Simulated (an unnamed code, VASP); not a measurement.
## Cross-check of MoSe2 between VASP and the unnamed code

Wanted: the spread between two codes on one cell, functional and k mesh. The structure shown comes from an earlier run, which isn't shown and may have moved the atoms alone.

Calculated with the unnamed code; plane waves, with VASP 6.6.1 beside it; LDA.

## 1. Set-up

The structure is hexagonal, space group P6_3/mmc (No. 194). The conventional cell has a = 3.288 Å, b = 3.288 Å, c = 12.900 Å, α = 90.00°, β = 90.00°, γ = 120.00°. Nearest to Mo lie 6 Se at 2.51 Å. Se has 3 Mo at 2.51 Å nearest. Farther neighbours and most contacts between anions are not listed.

## 2. The unnamed code: elastic constants, LDA

The unnamed code runs on its default PAW (the set named soft_2) files.

Elastic constants are differences of stresses under small strains, so they test the stress and the mesh.

input.yaml

```yaml
crystal:
  lattice:
    - [3.288, 0.0, 0.0]
    - [-1.644, 2.8474915276, 0.0]
    - [0.0, 0.0, 12.9]
  atoms:
    - { symbol: Mo, position: [0.3333333333, 0.6666666667, 0.25] }
    - { symbol: Mo, position: [0.6666666667, 0.3333333333, 0.75] }
    - { symbol: Se, position: [0.3333333333, 0.6666666667, 0.6224950512] }
    - { symbol: Se, position: [0.6666666667, 0.3333333333, 0.1224950512] }
    - { symbol: Se, position: [0.3333333333, 0.6666666667, 0.8775049488] }
    - { symbol: Se, position: [0.6666666667, 0.3333333333, 0.3775049488] }
kpoints:
  mp_grid: { grid: [9, 9, 2] }
hamiltonian:
  xc: lda
scf:
  occupations: { method: gaussian, width: 0.02 }
output:
  forces: true
  stress: true
  eigenvalues: true
elastic:
  mode: relaxed_ion
  stencil: two_point
```

Launch:

```sh
$ dft run input.yaml --threads 8 --pin off --max-ram 16384MiB --backend cpu --events-out ev --progress --plain --runs-dir out
```

Numbers of over 12 decimals in the logs are rounded to 6 here.

Log:

```text
Engine: dft, aarch64-unknown-linux-gnu
Pseudopotentials: kind: paw
Pseudopotential: Mo, paw, valence charge 14, recommended cutoff 420 eV (normal), Mo.paw
Pseudopotential: Se, paw, valence charge 16, recommended cutoff 420 eV (normal), Se.paw
Functional definition: SPW92
  exchange = slater_x
  correlation = pw_c
Crystal: 6 atoms, lattice volume = 120.777 Å³
Basis set: ecut = 420 eV, 2395 PW (Γ)
Bands: 56, of which v1, the nominal top of the filled ones, is band 46 counted from 1 (45 counted from 0)
Symmetry: 24 space group operations
Space group: P63/mmc (ITA 194), of the structure as read, at distance tolerance 4.9e-5 Å
k-points: 24 of 162
Non-local potential: Mo, projectors of the file, l = 0: 3, l = 1: 2, l = 2: 2, l = 3: 1
Non-local potential: Se, projectors of the file, l = 0: 2, l = 1: 2, l = 2: 3, l = 3: 1
PAW form: soft (Blöchl's): semilocal exchange-correlation on the pseudo side does not see the compensation charge
PAW frozen core: Mo, regenerated for the run's functional, and the local potential with it (the file was generated under x = pbe(κ = 0.804, μ = 0.219515), c = pbe(β = 0.066725))
PAW frozen core: Se, regenerated for the run's functional, and the local potential with it (the file was generated under x = pbe(κ = 0.804, μ = 0.219515), c = pbe(β = 0.066725))
PAW one-centre angular grid: Mo, 590 points (default); XC on 64 Gauss nodes
PAW one-centre angular grid: Se, 590 points (default); XC on 64 Gauss nodes
Initial density: superposition of atomic densities (neutral atoms: chi_scale 0, normalization atom), corrected by the library's trained network
Initial wavefunctions: pseudopotential atomic-orbital guess
Functional: x = slater, c = lda
SCF iter   1: F=—  HF=-31223.094582 eV  |F-HF|=—  |Δ(HF+E_count)|=         —  Δρ=7.40e-3  dr2=3.99e-2  ethr=1.77e-3  ⟨swp⟩=6.5  Hψ=4766  notcnv=0  defer=1
preconditioner: auto → Resta (q_TF=auto, 2.607 Å⁻¹)  ε∞=6.5  [insulator: Δε(μ)=0.883 eV  Ē_g=8.674 eV  σ=0.020 eV  W_gap=1.00  n_scr=40 (ndim 8)  ℏωp=20.3 eV  f_vac=0.044  D(μ)=0.00/eV (n_scr^D=0)  ε∞_Penn≈6.5]
SCF iter   2: F=—  HF=-31223.094041 eV  |F-HF|=—  |Δ(HF+E_count)|=   5.41e-4  Δρ=3.81e-3  dr2=8.55e-3  ethr=4.34e-5  ⟨swp⟩=2.0  Hψ=2096  notcnv=0  defer=48
SCF iter   3: F=—  HF=-31223.094069 eV  |F-HF|=—  |Δ(HF+E_count)|=   2.78e-5  Δρ=2.05e-3  dr2=2.30e-3  ethr=9.30e-6  ⟨swp⟩=2.7  Hψ=1959  notcnv=0  defer=48
SCF iter   4: F=—  HF=-31223.094189 eV  |F-HF|=—  |Δ(HF+E_count)|=   1.20e-4  Δρ=2.56e-4  dr2=5.60e-5  ethr=2.50e-6  ⟨swp⟩=2.1  Hψ=1643  notcnv=0  defer=48
SCF iter   5: F=—  HF=-31223.094192 eV  |F-HF|=—  |Δ(HF+E_count)|=   3.12e-6  Δρ=1.02e-4  dr2=1.73e-5  ethr=6.09e-8  ⟨swp⟩=2.0  Hψ=2331  notcnv=0  defer=48
SCF iter   6: F=—  HF=-31223.094191 eV  |F-HF|=—  |Δ(HF+E_count)|=   1.22e-6  Δρ=2.45e-5  dr2=1.40e-6  ethr=1.88e-8  ⟨swp⟩=3.0  Hψ=2505  notcnv=0  defer=48
SCF iter   7: F=—  HF=-31223.094191 eV  |F-HF|=—  |Δ(HF+E_count)|=   3.85e-7  Δρ=5.96e-6  dr2=1.04e-7  ethr=1.52e-9  ⟨swp⟩=2.0  Hψ=1581  notcnv=0  defer=48
SCF iter   8: F=—  HF=-31223.094191 eV  |F-HF|=—  |Δ(HF+E_count)|=   1.99e-8  Δρ=1.24e-6  dr2=2.24e-9  ethr=1.14e-10  ⟨swp⟩=2.0  Hψ=1687  notcnv=0  defer=48
SCF iter   9: F=—  HF=-31223.094191 eV  |F-HF|=—  |Δ(HF+E_count)|=  2.55e-10  Δρ=2.19e-7  dr2=7.36e-11  ethr=2.43e-12  ⟨swp⟩=2.0  Hψ=1676  notcnv=0  defer=48
SCF iter  10: F=—  HF=-31223.094191 eV  |F-HF|=—  |Δ(HF+E_count)|=  2.18e-11  Δρ=5.19e-8  dr2=4.02e-12  ethr=8.00e-14 (applied; sched 1.00e-12)  ⟨swp⟩=2.1  Hψ=1735  notcnv=0  defer=48
[...]
SCF 1 converged in 13 iterations: F = -31223.094191 eV  dr2 = 5.05e-15
  greatest PAW one-centre occupation: 1.000 electrons in one spin orbital (limit 2), on the Se atom at site 4 (counted from 0), in its partial waves of l = 2
Crystal: 6 atoms, lattice volume = 120.535 Å³
Symmetry: 8 space group operations
k-points: 50 of 162
Initial density: handed on by an earlier stage of this run
Initial wavefunctions: pseudopotential atomic-orbital guess (no wavefunctions were taken with the density)
[...]
SCF 30 converged in 9 iterations: F = -31223.094166 eV  dr2 = 1.61e-14
relax step   3: F+E_penalty+E_count = -31223.09416650 eV  Δ(F+E_penalty+E_count) = -7.189e-9 eV  max|allowed force component| = 2.031e-4 eV/Å  Δτ_max = 0.0002 Å  (9 SCF iters, accepted)
[...]
SCF iter   3: F=—  HF=-31223.094167 eV  |F-HF|=—  |Δ(HF+E_count)|=   8.61e-9  Δρ=3.61e-6  dr2=9.61e-9  ethr=4.29e-11  ⟨swp⟩=2.9  Hψ=4802  notcnv=0  defer=100
SCF iter   4: F=—  HF=-31223.094167 eV  |F-HF|=—  |Δ(HF+E_count)|=   1.87e-9  Δρ=4.90e-7  dr2=3.12e-10  ethr=1.04e-11  ⟨swp⟩=3.0  Hψ=4759  notcnv=0  defer=100
SCF iter   5: F=—  HF=-31223.094167 eV  |F-HF|=—  |Δ(HF+E_count)|=  6.18e-11  Δρ=1.86e-7  dr2=7.76e-11  ethr=3.39e-13 (applied; sched 1.00e-12)  ⟨swp⟩=2.0  Hψ=4897  notcnv=0  defer=100
SCF iter   6: F=—  HF=-31223.094167 eV  |F-HF|=—  |Δ(HF+E_count)|=  1.09e-11  Δρ=1.05e-7  dr2=3.33e-11  ethr=8.43e-14 (applied; sched 1.00e-12)  ⟨swp⟩=2.0  Hψ=4899  notcnv=0  defer=100
SCF iter   7: F=—  HF=-31223.094167 eV  |F-HF|=—  |Δ(HF+E_count)|=    0.00e0  Δρ=5.35e-8  dr2=8.63e-12  ethr=3.61e-14 (applied; sched 1.00e-12)  ⟨swp⟩=2.1  Hψ=3328  notcnv=0  defer=100
SCF iter   8: F=—  HF=-31223.094167 eV  |F-HF|=—  |Δ(HF+E_count)|=  7.28e-12  Δρ=1.99e-8  dr2=1.16e-12  ethr=9.38e-15 (applied; sched 1.00e-12)  ⟨swp⟩=1.3  Hψ=2734  notcnv=0  defer=100
SCF iter   9: F=-31223.094167 eV  HF=-31223.094167 eV  |F-HF|=3.64e-12  |Δ(HF+E_count)|=  7.28e-12  Δρ=3.67e-9  dr2=3.55e-14  ethr=1.00e-12  ⟨swp⟩=3.0  Hψ=10247  notcnv=0
SCF 31 converged in 9 iterations: F = -31223.094167 eV  dr2 = 3.55e-14
relax step   4: F+E_penalty+E_count = -31223.09416650 eV  Δ(F+E_penalty+E_count) = -7.774e-9 eV  max|allowed force component| = 3.810e-5 eV/Å  Δτ_max = 0.0001 Å  (9 SCF iters, accepted)
iter 1 solved again at ethr=1.00e-12 eV; its pass at ethr=3.10e-3 eV (dr2=5.20e-14 eV) is discarded
SCF iter   1: F=—  HF=-31223.094167 eV  |F-HF|=—  |Δ(HF+E_count)|=         —  Δρ=3.66e-9  dr2=3.52e-14  ethr=1.00e-12  ⟨swp⟩=1.8  Hψ=8768  notcnv=0
SCF iter   2: F=-31223.094167 eV  HF=-31223.094167 eV  |F-HF|=1.09e-11  |Δ(HF+E_count)|=    0.00e0  Δρ=2.45e-9  dr2=1.30e-14  ethr=1.00e-12  ⟨swp⟩=5.0  Hψ=10427  notcnv=0
SCF 32 converged in 2 iterations: F = -31223.094167 eV  dr2 = 1.30e-14
SCF converged after 13 iterations
Free energy (F): -31223.094191 eV
Harris-Foulkes:  -31223.094191 eV  (|F-HF|=0.00e0)
Internal energy: -31223.094191 eV  (E = F + TS)
E sigma→0 (E₀):  -31223.094191 eV
Fermi energy:    12.657578 eV
--- Per-component energies (eV) ---
  E_band       = -1658.115362
  E_kinetic    = 1364.237061
  E_local      = -11959.881060  (includes V_loc(G=0)·N_el)
  E_nonlocal   = -2059.173137
  E_hartree    = 5647.095710
  E_xc         = -782.258356
  E_vxc        = -855.230183  (∫ρ·V_xc dr)
  E_paw        = -13487.502683  (= ΣΔE_a)
  E_vpaw       = 557.742880  (= ΣTr[D̂ρ^β])
  E_aug_tail   = -0.002341  (compensation charges beyond the density's cutoff)
  E_ewald      = -9955.424467
  E_core_change = 9.815082  (= ΣΔE_core)
  E_smearing   = -0.000000  (= −TS)
  E_closure    = 0.000000  (closes the sum)
  Σ components = -31223.094191   (vs F -31223.094191, Δ=0.00e0)
--- Forces (eV/Å), atoms counted from 1 ---
  atom   1  Mo    -0.00000000     0.00000000     0.00000000
  atom   2  Mo     0.00000000     0.00000000    -0.00000000
  atom   3  Se     0.00000000     0.00000000     0.00002458
  atom   4  Se     0.00000000    -0.00000000     0.00002458
  atom   5  Se     0.00000000     0.00000000    -0.00002458
  atom   6  Se    -0.00000000    -0.00000000    -0.00002458
  max |Σ_I F_I| component: 4.63e-18 eV/Å
--- Stress (GPa, compression-positive) ---
       -2.890097       0.000000      -0.000000
        0.000000      -2.890097      -0.000000
       -0.000000      -0.000000      -0.780889
  P = ⅓ Tr σ = -2.1870 GPa (-21.870 kbar)
--- Band table (eV; the first three rows and the last of 24) ---
  k-point 0: bands = [... 42 lower, 10.5826, 11.0945, 11.4137, 12.2174, 14.6550, 14.6550, 14.7170, 14.7170, ... 6 higher]
  k-point 1: bands = [... 42 lower, 10.5601, 10.5601, 12.0341, 12.0341, 14.6732, 14.6732, 14.6732, 14.6732, ... 6 higher]
  k-point 2: bands = [... 42 lower, 10.5955, 11.1228, 11.5887, 11.9155, 14.2739, 14.2786, 14.3860, 14.5472, ... 6 higher]
  k-point 23: bands = [... 42 lower, 9.6376, 9.6376, 11.7207, 11.7207, 13.2490, 13.2490, 14.3290, 14.3290, ... 6 higher]
--- Elastic constants: 3 strain directions × 2 members + reference (group order 24) ---
  dense FFT box of the reference and of every strained cell: 24×24×90
  strains applied: 11, 33, 23; error gains: componentwise 1.00 (the most a stress slope's error grows in a printed constant), spectral 1.41 (1 for all six strains in a standard setting)
  C = ∂σ_k/∂η_j (tension-positive GPa; Voigt order 11 22 33 23 13 12):
       175.329     40.227      5.903      0.000      0.000     -0.000
        40.227    175.329      5.903     -0.000      0.000      0.000
         7.994      7.994     33.619      0.000      0.000      0.000
         0.000     -0.000     -0.000     15.623      0.000     -0.000
        -0.000      0.000      0.000     -0.000     15.623      0.000
        -0.000      0.000     -0.000      0.000      0.000     67.551
  reference stress σ⁰ (GPa):      2.890      2.890      0.781      0.000      0.000     -0.000
  C* (energy form; C + prestress term) asymmetry max|C*_kj − C*_jk| = 1.826e-2 GPa — a small one proves nothing (zero by symmetry where the batch's group is 432, −43m or m−3m); a large one is finite-difference/SCF noise where every solve meets its electron count
  moduli (Voigt/Reuss/Hill, GPa): K = 54.73/28.04/41.38   G = 41.77/24.56/33.17   E = 78.52   ν = 0.184
  mechanically stable: yes (min eigenvalue of sym C = 15.62 GPa)
  strain η (Voigt 11):  stress-route row diagonal C_11 = 175.33 GPa, energy-path curvature d²(F+E_count+ΔE)/dδ²/Ω₀ = 175.55 GPa
         δ    σ_11 (GPa)             F (eV)   n_scf  n_hpsi   n_pw
    -2.000e-3       2.5364      -31223.0982885       2   20108   2432   relax 6 steps, max|allowed force component| 2.84e-7 eV/Å
     2.000e-3       3.2377      -31223.0895636       2   20108   2432   relax 3 steps, max|allowed force component| 5.77e-7 eV/Å
  strain η (Voigt 33):  stress-route row diagonal C_33 = 33.62 GPa, energy-path curvature d²(F+E_count+ΔE)/dδ²/Ω₀ = 34.06 GPa
         δ    σ_33 (GPa)             F (eV)   n_scf  n_hpsi   n_pw
    -2.000e-3       0.7117      -31223.0953166       2    9703   2432   relax 5 steps, max|allowed force component| 1.93e-7 eV/Å
     2.000e-3       0.8461      -31223.0929653       2    9677   2432   relax 3 steps, max|allowed force component| 1.58e-6 eV/Å
  strain η (Voigt 23):  stress-route row diagonal C_44 = 15.62 GPa, energy-path curvature d²(F+E_count+ΔE)/dδ²/Ω₀ = 15.03 GPa
         δ    σ_23 (GPa)             F (eV)   n_scf  n_hpsi   n_pw
    -2.000e-3      -0.0312      -31223.0941665       2   20188   2432   relax 4 steps, max|allowed force component| 4.70e-5 eV/Å
     2.000e-3       0.0312      -31223.0941665       2   20195   2432   relax 4 steps, max|allowed force component| 3.81e-5 eV/Å
```

Elapsed: 54 s, on 8 threads of Arm Neoverse V2, shared host; peak memory 0.8 GiB.

The column dr2 measures how far the density is from self-consistency, as an energy; F and HF (Harris–Foulkes) agree once it is small.

[end of part 1 of 2]

[Lines on the potential files, build, host, timing and source positions are cut from VASP's logs without a mark.]

[Logs are printed without paths, hosts, clocks, repeated set-up lines and the standing remarks that a program may print on its own settings, such as how far it seeks lower states.]

[Hosts, paths, dates, database ids (printed as entryN), source tags and the programs' standing remarks are cut or masked in the printed files.]

[VASP runs that did not converge can be left out without a line of their own.]
